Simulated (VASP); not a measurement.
# InPt (R-3m) in VASP: single point with BLYP

Aim: the single point of InPt with BLYP.

Everything below comes from runs of VASP 6.6.1. Logs are shortened: lines on timing, memory, paths and dates and some standing lists are left out, and cuts for length are marked.

## Step 1: The cell of the first run

It takes space group R-3m (No. 166, trigonal). The conventional cell has a = 3.165 Å, b = 3.165 Å, c = 12.986 Å, α = 90.00°, β = 90.00°, γ = 120.00°. In (site symmetry -3m) has 6 Pt at 2.83 Å and 6 In at 3.16 Å within 3.7 Å. Pt (site symmetry -3m) has 6 In at 2.83 Å and 6 Pt at 3.16 Å within 3.7 Å.

## Step 2: Single point, BLYP

Input file INCAR:

```
SYSTEM = InPt
  PREC = Accurate
  ENCUT = 570
  EDIFF = 1E-6
  ISMEAR = -1
  SIGMA = 0.05
  LREAL = .False.
  LASPH = .True.
  NELM = 120
  ALGO = Normal
  ISIF = 2
  LWAVE = .False.
  LCHARG = .True.
  GGA = B5
  ALDAX = 1.0
  AGGAX = 1.0
  AGGAC = 1.0
  ALDAC = 0.0
  LELF = .True.
  LVHAR = .True.
  NBANDS = 22
  GGA_COMPAT = .False.
```

Input file KPOINTS:

```
regular mesh
0
Gamma
  10 10 10
  0 0 0
```

Input file POSCAR:

```
InPt
1.0
    1.5824430600      0.9136239300      4.3286344500
   -1.5824430600      0.9136239300      4.3286344500
    0.0000000000     -1.8272478600      4.3286344500
In Pt
1 1
Direct
    0.5000000000      0.5000000000      0.5000000000
    0.0000000000      0.0000000000      0.0000000000
```

Potentials or basis: VASP PAW PBE potentials, release 64 (In_d, Pt_sv_GW).

On the command line:

```sh
cat potpaw_PBE.64/In_d/POTCAR potpaw_PBE.64/Pt_sv_GW/POTCAR > POTCAR
mpirun -np 1 vasp_std > vasp.out
```

OUTCAR:

```text
SYSTEM = InPt
   PREC = Accurate
   ENCUT = 570
   EDIFF = 1E-6
   ISMEAR = -1
   LREAL = .False.
   LASPH = .True.
   NELM = 120
   ISIF = 2
   GGA = B5

 ion  position               nearest neighbor table
   1  0.500  0.500  0.500-   2 2.83   2 2.83   2 2.83   2 2.83   2 2.83   2 2.83
   2  0.000  0.000  0.000-   1 2.83   1 2.83   1 2.83   1 2.83   1 2.83   1 2.83

  LATTYP: Found a trigonal (rhomboedric) cell.
 ALAT       =     4.6985009232
 COS(alpha) =     0.7731349742

  Lattice vectors:

 A1 = (   1.5824430600,   0.9136239300,   4.3286344500)
 A2 = (  -1.5824430600,   0.9136239300,   4.3286344500)
 A3 = (   0.0000000000,  -1.8272478600,   4.3286344500)

Analysis of symmetry for initial positions (statically):
=====================================================================
 Subroutine PRICEL returns:
 Original cell was already a primitive cell.

 Routine SETGRP: Setting up the symmetry group for a
 trigonal (rhombohedral) supercell.

 Subroutine GETGRP returns: Found 12 space group operations
 (whereof 12 operations were pure point group operations)
 out of a pool of 12 trial point group operations.

The static configuration has the point symmetry D_3d.

Analysis of symmetry for dynamics (positions and initial velocities):
=====================================================================
 Subroutine PRICEL returns:
 Original cell was already a primitive cell.

 Routine SETGRP: Setting up the symmetry group for a
 trigonal (rhombohedral) supercell.

 Subroutine GETGRP returns: Found 12 space group operations
 (whereof 12 operations were pure point group operations)
 out of a pool of 12 trial point group operations.

The dynamic configuration has the point symmetry D_3d.

 Subroutine INISYM returns: Found 12 space group operations
 (whereof 12 operations are pure point group operations),
 and found     1 'primitive' translations

----------------------------------------------------------------------------------------

                                     Primitive cell

  volume of cell :      37.5489

  direct lattice vectors                    reciprocal lattice vectors
     1.582443060  0.913623930  4.328634450     0.315967135  0.182423710  0.077006580
    -1.582443060  0.913623930  4.328634450    -0.315967135  0.182423710  0.077006580
     0.000000000 -1.827247860  4.328634450     0.000000000 -0.364847420  0.077006580

  length of vectors
[... 72 lines left out ...]
 SYSTEM =  InPt
   PREC   = accura    normal or accurate (medium, high low for compatibility)
   ISTART =      0    job   : 0-new  1-cont  2-samecut
   ICHARG =      2    charge: 1-file 2-atom 10-const
   ISPIN  =      1    spin polarized calculation?
   LNONCOLLINEAR =      F non collinear calculations
   LSORBIT =      F    spin-orbit coupling
   LASPH  =      T    aspherical Exc in radial PAW
   ENCUT  =  570.0 eV  41.89 Ry    6.47 a.u.   9.15  9.15  9.15*2*pi/ulx,y,z
   NELM   =    120;   NELMIN=  2; NELMDL= -5     # of ELM steps
   EDIFF  = 0.1E-05   stopping-criterion for ELM
   LREAL  =      F    real-space projection
[... 7 lines left out ...]
   TEBEG  =    0.0;   TEEND  =   0.0 temperature during run
   PSTRESS=    0.0 pullay stress
   NELECT =      31.0000    total number of electrons
   NUPDOWN=      -1.0000    fix difference up-down
   EMIN   =  10.00;   EMAX   =-10.00  energy-range for DOS
   EFERMI =   0.00;   METHOD = LEGACY
   ISMEAR =    -1;   SIGMA  =   0.05  broadening in eV -4-tet -1-fermi 0-gaus
   EFERMI_NEDOS =   21; number of points for ismear=-14 and -15
   IALGO  =     38    algorithm
   IMIX   =      4    mixing-type and parameters
     AMIX     =   0.40;   BMIX     =  1.00
     AMIX_MAG =   1.60;   BMIX_MAG =  1.00
  volume/ion in A,a.u.               =      18.77       126.70
  Fermi-wavevector in a.u.,A,eV,Ry     =   1.535782  2.902207 32.091047  2.358625
  Thomas-Fermi vector in A             =   2.642522
   LORBIT       =      0    0 simple, 1 ext, 2 COOP (PROOUT), +10 PAW based schemes
   GGA     = B5    functional components
   LHFCALC =     F    Hartree Fock is set to
   AEXX    =    0.0000 exact exchange contribution
   IVDW    =     0    specifies the selected vdW correction
   LEPSILON=     F    determine dielectric tensor
   LRPA    =     F    only Hartree local field effects (RPA)
 non-spin polarized calculation
  energy-cutoff  :      570.00
  volume of cell :       37.55
 maximum number of plane-waves:      1173
 NGX is ok and might be reduce to    40
   NGX = 19   NGY = 19   NGZ = 19

 number of electron      31.0000000 magnetization

 Free energy of the ion-electron system (eV)
  ---------------------------------------------------
  ext. energy  EPLUGINS =         0.00000000
  ---------------------------------------------------
  free energy    TOTEN  =        -7.28187312 eV

  energy without entropy =       -7.27369186  energy(sigma->0) =       -7.27778249

 E-fermi :  10.2629     XC(G=0): -11.6411

 val. band max:       10.2600141028   @ k =   0.3000   0.2000  -0.0000
 cond. band min:      10.2793914298   @ k =  -0.2000   0.4000   0.2000
 fundamental gap:      0.0193773270
 Fermi energy:        10.2628675730

 k-point     1 :       0.0000    0.0000    0.0000
  band No.  band energies     occupation
      1     -87.4472      2.00000
      2     -42.0597      2.00000
      3     -41.8306      2.00000
      4     -41.8306      2.00000
      5      -4.6822      2.00000
      6      -4.6646      2.00000
[... 589 lines left out ...]
     21      22.4670      0.00000
     22      23.3909      0.00000

 [... further k-points ...]

------------------------ aborting loop because EDIFF is reached ----------------------------------------

  FORCE on cell =-STRESS in cart. coord.  units (eV):
  Direction    XX          YY          ZZ          XY          YZ          ZX
  --------------------------------------------------------------------------------------
  -------------------------------------------------------------------------------------
  Total        1.8478745      1.8478745      1.7371320      0.0000000      0.0000000      0.0000000
  in kB       78.8470299     78.8470304     74.1217521      0.0000000      0.0000000      0.0000000
  external PRESSURE =      77.2719375 kB  Pullay stress =       0.0000000 kB

 VOLUME and BASIS-vectors are now :
 -----------------------------------------------------------------------------
  energy-cutoff  :      570.00
  volume of cell :       37.55
      direct lattice vectors                 reciprocal lattice vectors
     1.582443060  0.913623930  4.328634450     0.315967135  0.182423710  0.077006580
    -1.582443060  0.913623930  4.328634450    -0.315967135  0.182423710  0.077006580
     0.000000000 -1.827247860  4.328634450     0.000000000 -0.364847420  0.077006580

 POSITION                                       TOTAL-FORCE (eV/Angst)
 -----------------------------------------------------------------------------------
      0.00000      0.00000      6.49295        -0.000000      0.000000      0.000000
      0.00000      0.00000      0.00000         0.000000      0.000000      0.000000
 -----------------------------------------------------------------------------------
    total drift:                               -0.000000     -0.000000     -0.000000

  FREE ENERGIE OF THE ION-ELECTRON SYSTEM (eV)
  ---------------------------------------------------
  free  energy   TOTEN  =        -7.2818731222 eV

  energy  without entropy=       -7.2736918552  energy(sigma->0) =       -7.27778249
```

Run time: 3.3 min. Hardware: 1 thread of AMD EPYC 7R13 (Zen 3), shared host; peak memory 0.29 GiB.

Results:

| Item | Value |
| --- | --- |
| Free energy | -7.2819 eV |
| Pressure | 7.7 GPa |
| Band gap on the k mesh | zero (an odd number of electrons rules out a gap without spin polarisation) |

Caveat: the cell stands under pressure; the PAW data sets were made with another functional, which shifts forces and pressure a little; spin-orbit coupling is left out, which moves the levels of the heavy elements.
